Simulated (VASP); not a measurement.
# AlAs (F-43m) in VASP: settings compared

AlAs is run at these levels: HSE06, PBE0; tasks: single point.

Program: VASP 6.6.1. These are calculated values, not measurements. Logs are shortened: lines on timing, memory, paths and dates and some standing lists are left out, and cuts for length are marked.

**1. The cell of the first run**

The structure is cubic, space group F-43m (No. 216). The conventional cell has a = 5.661 Å, b = 5.661 Å, c = 5.661 Å, α = 90.00°, β = 90.00°, γ = 90.00°. Al (site symmetry -43m) has 4 As at 2.45 Å within 3.2 Å. Within 3.2 Å of As (site symmetry -43m) lie 4 Al at 2.45 Å.

**2. Single point, HSE06, non-collinear spin, zero start, spin-orbit coupling**

The input, POSCAR:

```
AlAs
1.0
    0.0000000000      2.8304000000      2.8304000000
    2.8304000000      0.0000000000      2.8304000000
    2.8304000000      2.8304000000      0.0000000000
Al As
1 1
Direct
    0.0000000000      0.0000000000      0.0000000000
    0.2500000000      0.2500000000      0.2500000000
```

The input, INCAR.step1:

```
PREC     = Accurate       # precision mode
ENCUT    = 400            # plane-wave cutoff, eV
EDIFF    = 1E-5           # SCF threshold, eV
ISMEAR   = -1             # smearing method
SIGMA    = 0.02           # smearing width, eV
LREAL    = False          # projectors in reciprocal space
LASPH    = True           # aspherical terms in the spheres
NELM     = 200            # most SCF steps
ALGO     = Normal         # electronic algorithm
ISIF     = 2              # what is computed and relaxed
LWAVE    = True           # write WAVECAR
LCHARG   = False          # write CHGCAR
MAGMOM   = 0 0 0 0 0 0    # initial moments
LORBIT   = 11             # projections on sites
LSORBIT  = True           # spin-orbit coupling
GGA_COMPAT= False        
LORBMOM  = True         
GGA      = PE             # functional
NBANDS   = 20             # bands
LUSENCCL = False
```

The input, INCAR.step2:

```
PREC     = Accurate       # precision mode
ENCUT    = 400            # plane-wave cutoff, eV
EDIFF    = 1E-6           # SCF threshold, eV
ISMEAR   = -1             # smearing method
SIGMA    = 0.02           # smearing width, eV
LREAL    = False          # projectors in reciprocal space
LASPH    = True           # aspherical terms in the spheres
NELM     = 200            # most SCF steps
ALGO     = Normal         # electronic algorithm
ISIF     = 2              # what is computed and relaxed
LWAVE    = False          # write WAVECAR
LCHARG   = False          # write CHGCAR
MAGMOM   = 0 0 0 0 0 0    # initial moments
LORBIT   = 11             # projections on sites
LSORBIT  = True           # spin-orbit coupling
GGA_COMPAT= False        
LORBMOM  = True         
GGA      = PE             # functional
LHFCALC  = True           # exact exchange
HFSCREEN = 0.2079         # screening, 1/A
PRECFOCK = Normal       
ISTART   = 1            
NBANDS   = 20             # bands
LUSENCCL = False
```

The input, KPOINTS:

```
Automatic mesh
0
Gamma
  4 4 4
```

Potentials or basis: VASP PAW PBE potentials, release 64 (Al, As).

Command:

```sh
$ cat potpaw_PBE.64/Al/POTCAR potpaw_PBE.64/As/POTCAR > POTCAR
$ cp INCAR.step1 INCAR
$ mpirun -np 1 vasp_ncl > vasp.out
$ cp INCAR.step2 INCAR
$ mpirun -np 1 vasp_ncl > vasp.out
```

OUTCAR:

```text
PREC = Accurate
   ENCUT = 400
   EDIFF = 1E-6
   ISMEAR = -1
   LREAL = False
   LASPH = True
   NELM = 200
   ISIF = 2
   LORBIT = 11
   LSORBIT = True
   GGA = PE
   LHFCALC = True
   HFSCREEN = 0.2079
   PRECFOCK = Normal
   ISTART = 1

 ion  position               nearest neighbor table
   1  0.000  0.000  0.000-   2 2.45   2 2.45   2 2.45   2 2.45
   2  0.250  0.250  0.250-   1 2.45   1 2.45   1 2.45   1 2.45

  LATTYP: Found a face centered cubic cell.
 ALAT       =     5.6608000000

  Lattice vectors:

 A1 = (   0.0000000000,   2.8304000000,   2.8304000000)
 A2 = (   2.8304000000,   0.0000000000,   2.8304000000)
 A3 = (   2.8304000000,   2.8304000000,   0.0000000000)

Analysis of symmetry for initial positions (statically):
=====================================================================
 Subroutine PRICEL returns:
 Original cell was already a primitive cell.

 Routine SETGRP: Setting up the symmetry group for a
 face centered cubic supercell.

 Subroutine GETGRP returns: Found 24 space group operations
 (whereof 24 operations were pure point group operations)
 out of a pool of 48 trial point group operations.

The static configuration has the point symmetry T_d .

Analysis of symmetry for dynamics (positions and initial velocities):
=====================================================================
 Subroutine PRICEL returns:
 Original cell was already a primitive cell.

 Routine SETGRP: Setting up the symmetry group for a
 face centered cubic supercell.

 Subroutine GETGRP returns: Found 24 space group operations
 (whereof 24 operations were pure point group operations)
 out of a pool of 48 trial point group operations.

The dynamic configuration has the point symmetry T_d .

Analysis of structural, dynamic, and magnetic symmetry:
=====================================================================
 Subroutine PRICEL returns:
 Original cell was already a primitive cell.

 Routine SETGRP: Setting up the symmetry group for a
 face centered cubic supercell.

 Subroutine GETGRP returns: Found 24 space group operations
 (whereof 24 operations were pure point group operations)
 out of a pool of 48 trial point group operations.

The overall configuration has the point symmetry T_d .

 Subroutine INISYM returns: Found 24 space group operations
 (whereof 24 operations are pure point group operations),
 and found     1 'primitive' translations

----------------------------------------------------------------------------------------

                                     Primitive cell

  volume of cell :      45.3496

  direct lattice vectors                    reciprocal lattice vectors
     0.000000000  2.830400000  2.830400000    -0.176653477  0.176653477  0.176653477
     2.830400000  0.000000000  2.830400000     0.176653477 -0.176653477  0.176653477
     2.830400000  2.830400000  0.000000000     0.176653477  0.176653477 -0.176653477

  length of vectors
     4.002790067  4.002790067  4.002790067     0.305972797  0.305972797  0.305972797

  position of ions in fractional coordinates (direct lattice)
     0.000000000  0.000000000  0.000000000
     0.250000000  0.250000000  0.250000000

  ion indices of the primitive-cell ions
   primitive index   ion index
                 1           1
                 2           2

----------------------------------------------------------------------------------------

 KPOINTS: Automatic mesh

Automatic generation of k-mesh.
 Grid dimensions read from file:
 generate k-points for:    4    4    4

 Generating k-lattice:

  Cartesian coordinates                     Fractional coordinates (reciprocal lattice)
[... 85 lines left out ...]
  volume of cell :       45.35
 maximum number of plane-waves:      1738
 NGX is ok and might be reduce to    28
  NGX = 20; NGY = 20; NGZ = 20

 number of electron       7.9999999 magnetization       0.0000000     -0.0000000     -0.0000000

 number of electron       7.9999999 magnetization      -0.0000000      0.0000000      0.0000000

 Free energy of the ion-electron system (eV)
  ---------------------------------------------------
  ext. energy  EPLUGINS =         0.00000000
  ---------------------------------------------------
  free energy    TOTEN  =       -10.88130314 eV

  energy without entropy =      -10.88130314  energy(sigma->0) =      -10.88130314

 E-fermi :   4.0092     XC(G=0):  -7.5378

 val. band max:        3.5456310403   @ k =   0.0000   0.0000   0.0000
 cond. band min:       5.5414167075   @ k =   0.5000   0.5000   0.0000
 fundamental gap:      1.9957856672
 Fermi energy:         4.0091590030

 k-point     1 :       0.0000    0.0000    0.0000
  band No.  band energies     occupation
      1      -9.6170      1.00000
      2      -9.6170      1.00000
      3       3.2308      1.00000
      4       3.2308      1.00000
      5       3.5456      1.00000
      6       3.5456      1.00000
[... 219 lines left out ...]
     19      17.0305      0.00000
     20      17.0313      0.00000

------------------------ aborting loop because EDIFF is reached ----------------------------------------

  FORCE on cell =-STRESS in cart. coord.  units (eV):
  Direction    XX          YY          ZZ          XY          YZ          ZX
  --------------------------------------------------------------------------------------
  -------------------------------------------------------------------------------------
  Total        0.2629424      0.2629424      0.2629424     -0.0000000      0.0000000     -0.0000000
  in kB        9.2896174      9.2896174      9.2896174     -0.0000000      0.0000000     -0.0000000
  external PRESSURE =       9.2896174 kB  Pullay stress =       0.0000000 kB

 VOLUME and BASIS-vectors are now :
 -----------------------------------------------------------------------------
  energy-cutoff  :      400.00
  volume of cell :       45.35
      direct lattice vectors                 reciprocal lattice vectors
     0.000000000  2.830400000  2.830400000    -0.176653477  0.176653477  0.176653477
     2.830400000  0.000000000  2.830400000     0.176653477 -0.176653477  0.176653477
     2.830400000  2.830400000  0.000000000     0.176653477  0.176653477 -0.176653477

 POSITION                                       TOTAL-FORCE (eV/Angst)
 -----------------------------------------------------------------------------------
      0.00000      0.00000      0.00000        -0.000000     -0.000000     -0.000000
      1.41520      1.41520      1.41520         0.000000      0.000000      0.000000
 -----------------------------------------------------------------------------------
    total drift:                                0.000001     -0.000000     -0.000000

  FREE ENERGIE OF THE ION-ELECTRON SYSTEM (eV)
  ---------------------------------------------------
  free  energy   TOTEN  =       -10.8813031397 eV

  energy  without entropy=      -10.8813031397  energy(sigma->0) =      -10.88130314

 orbital moment (x)

 # of ion     p       d       tot
 ----------------------------------------
  1         0.000   0.000   0.000
  2        -0.000  -0.000  -0.000
 ----------------------------------------
            0.000  -0.000   0.000

 orbital moment (y)

 # of ion     p       d       tot
 ----------------------------------------
  1         0.000   0.000   0.000
  2        -0.000  -0.000  -0.000
 ----------------------------------------
            0.000  -0.000  -0.000

 orbital moment (z)

 # of ion     p       d       tot
 ----------------------------------------
  1         0.000   0.000   0.000
  2         0.000  -0.000  -0.000
 ----------------------------------------
            0.000  -0.000   0.000

 Spin-Orbit-Coupling matrix elements

 Ion:    1  E_soc:     -0.0001510
 l=   1
     0.0000000    -0.0000252    -0.0000252
    -0.0000252     0.0000000    -0.0000252
    -0.0000252    -0.0000252     0.0000000
 l=   2
     0.0000000     0.0000000     0.0000000     0.0000000     0.0000000
     0.0000000     0.0000000     0.0000000     0.0000000     0.0000000
     0.0000000     0.0000000     0.0000000     0.0000000     0.0000000
     0.0000000     0.0000000     0.0000000     0.0000000     0.0000000
     0.0000000     0.0000000     0.0000000     0.0000000     0.0000000
 l=   3
     0.0000000     0.0000000     0.0000000     0.0000000     0.0000000     0.0000000     0.0000000
     0.0000000     0.0000000     0.0000000     0.0000000     0.0000000     0.0000000     0.0000000
     0.0000000     0.0000000     0.0000000     0.0000000     0.0000000     0.0000000     0.0000000
     0.0000000     0.0000000     0.0000000     0.0000000     0.0000000     0.0000000     0.0000000
     0.0000000     0.0000000     0.0000000     0.0000000     0.0000000     0.0000000     0.0000000
     0.0000000     0.0000000     0.0000000     0.0000000     0.0000000     0.0000000     0.0000000
     0.0000000     0.0000000     0.0000000     0.0000000     0.0000000     0.0000000     0.0000000

 Ion:    2  E_soc:     -0.0216910
 l=   1
     0.0000000    -0.0036062    -0.0036062
    -0.0036062     0.0000000    -0.0036062
    -0.0036062    -0.0036062     0.0000000
 l=   2
     0.0000000    -0.0000050     0.0000000    -0.0000050    -0.0000040
    -0.0000050     0.0000000    -0.0000030    -0.0000050    -0.0000010
     0.0000000    -0.0000030     0.0000000    -0.0000030     0.0000000
    -0.0000050    -0.0000050    -0.0000030     0.0000000    -0.0000010
    -0.0000040    -0.0000010     0.0000000    -0.0000010     0.0000000
 l=   3
     0.0000000     0.0000000     0.0000000     0.0000000     0.0000000     0.0000000     0.0000000
     0.0000000     0.0000000     0.0000000     0.0000000     0.0000000     0.0000000     0.0000000
     0.0000000     0.0000000     0.0000000     0.0000000     0.0000000     0.0000000     0.0000000
     0.0000000     0.0000000     0.0000000     0.0000000     0.0000000     0.0000000     0.0000000
     0.0000000     0.0000000     0.0000000     0.0000000     0.0000000     0.0000000     0.0000000
     0.0000000     0.0000000     0.0000000     0.0000000     0.0000000     0.0000000     0.0000000
     0.0000000     0.0000000     0.0000000     0.0000000     0.0000000     0.0000000     0.0000000

 total charge

# of ion       s       p       d       tot
------------------------------------------
    1        0.451   0.387   0.000   0.838
    2        1.199   1.746   0.025   2.969
--------------------------------------------------
tot          1.649   2.133   0.025   3.807

 magnetization (x)

# of ion       s       p       d       tot
------------------------------------------
    1        0.000  -0.000   0.000  -0.000
    2       -0.000   0.000   0.000   0.000
--------------------------------------------------
tot         -0.000   0.000   0.000   0.000

 magnetization (y)

# of ion       s       p       d       tot
------------------------------------------
    1        0.000   0.000   0.000   0.000
    2        0.000   0.000   0.000   0.000
--------------------------------------------------
tot          0.000   0.000   0.000   0.000

 magnetization (z)

# of ion       s       p       d       tot
------------------------------------------
    1        0.000  -0.000   0.000   0.000
    2       -0.000  -0.000   0.000  -0.000
--------------------------------------------------
tot          0.000  -0.000   0.000   0.000
```

Run time: 16 min. Hardware: 1 × NVIDIA H100 80GB with 1 thread of Intel Xeon Platinum 8481C at 2.70GHz (Sapphire Rapids), shared host; peak memory 1.2 GiB.

Results:

```yaml
Free_energy: -10.8813 eV
Pressure: 0.9 GPa
Net_moment: 0.00 μB per cell
Valence_electrons_inside_the_program's_atomic_spheres: Al 0.84; As 2.97
```

Moments on the atoms (μB; x, y, z):
```
Al  0.00 0.00 0.00
As  0.00 0.00 0.00
```

Caveat: the k points lie up to 0.48 Å⁻¹ apart; the PAW data sets were made with another functional, which shifts forces and pressure a little.

**3. Single point, PBE0, non-collinear spin, zero start, spin-orbit coupling**

POSCAR is that of step 2.

The input, INCAR.step1:

```
ALGO     = Normal         # electronic algorithm
EDIFF    = 1E-5           # SCF threshold, eV
ENCUT    = 400            # plane-wave cutoff, eV
GGA      = PE             # functional
GGA_COMPAT= False        
ISIF     = 2              # what is computed and relaxed
ISMEAR   = -1             # smearing method
LASPH    = True           # aspherical terms in the spheres
LCHARG   = False          # write CHGCAR
LNONCOLLINEAR= True           # non-collinear magnetism
LORBIT   = 11             # projections on sites
LORBMOM  = True         
LREAL    = False          # projectors in reciprocal space
LSORBIT  = True           # spin-orbit coupling
LUSENCCL = False        
LWAVE    = True           # write WAVECAR
MAGMOM   = 0 0 0 0 0 0    # initial moments
NBANDS   = 20             # bands
NELM     = 200            # most SCF steps
PREC     = Accurate       # precision mode
SIGMA    = 0.02           # smearing width, eV
```

The input, INCAR.step2:

```
AEXX     = 0.25           # exact-exchange fraction
ALGO     = Normal         # electronic algorithm
EDIFF    = 1E-6           # SCF threshold, eV
ENCUT    = 400            # plane-wave cutoff, eV
GGA      = PE             # functional
GGA_COMPAT= False        
ISIF     = 2              # what is computed and relaxed
ISMEAR   = -1             # smearing method
ISTART   = 1            
LASPH    = True           # aspherical terms in the spheres
LCHARG   = False          # write CHGCAR
LHFCALC  = True           # exact exchange
LNONCOLLINEAR= True           # non-collinear magnetism
LORBIT   = 11             # projections on sites
LORBMOM  = True         
LREAL    = False          # projectors in reciprocal space
LSORBIT  = True           # spin-orbit coupling
LUSENCCL = False        
LWAVE    = False          # write WAVECAR
MAGMOM   = 0 0 0 0 0 0    # initial moments
NBANDS   = 20             # bands
NELM     = 200            # most SCF steps
PREC     = Accurate       # precision mode
PRECFOCK = Normal       
SIGMA    = 0.02           # smearing width, eV
```

The input, KPOINTS:

```
k-points
0
Gamma
  4 4 4
```

Potentials or basis: VASP PAW PBE potentials, release 64 (Al, As).

Command:

```sh
$ cat potpaw_PBE.64/Al/POTCAR potpaw_PBE.64/As/POTCAR > POTCAR
$ cp INCAR.step1 INCAR
$ mpirun -np 1 vasp_ncl > vasp.out
$ cp INCAR.step2 INCAR
$ mpirun -np 1 vasp_ncl > vasp.out
```

It took 12 min on 1 × NVIDIA H100 80GB with 1 thread of Intel Xeon Platinum 8481C at 2.70GHz (Sapphire Rapids), shared host; peak memory 1.2 GiB.

It converged, with:

| Item | Value |
| --- | --- |
| Free energy | -11.7943 eV |
| Pressure | 0.8 GPa |
| Net moment | 0.00 μB per cell |
| Valence electrons inside the program's atomic spheres | Al 0.84; As 2.97 |

Moments on the atoms (μB; x, y, z):
```
Al  0.00 0.00 0.00
As  0.00 0.00 0.00
```

Caveat: the k points lie up to 0.48 Å⁻¹ apart; the PAW data sets were made with another functional, which shifts forces and pressure a little.
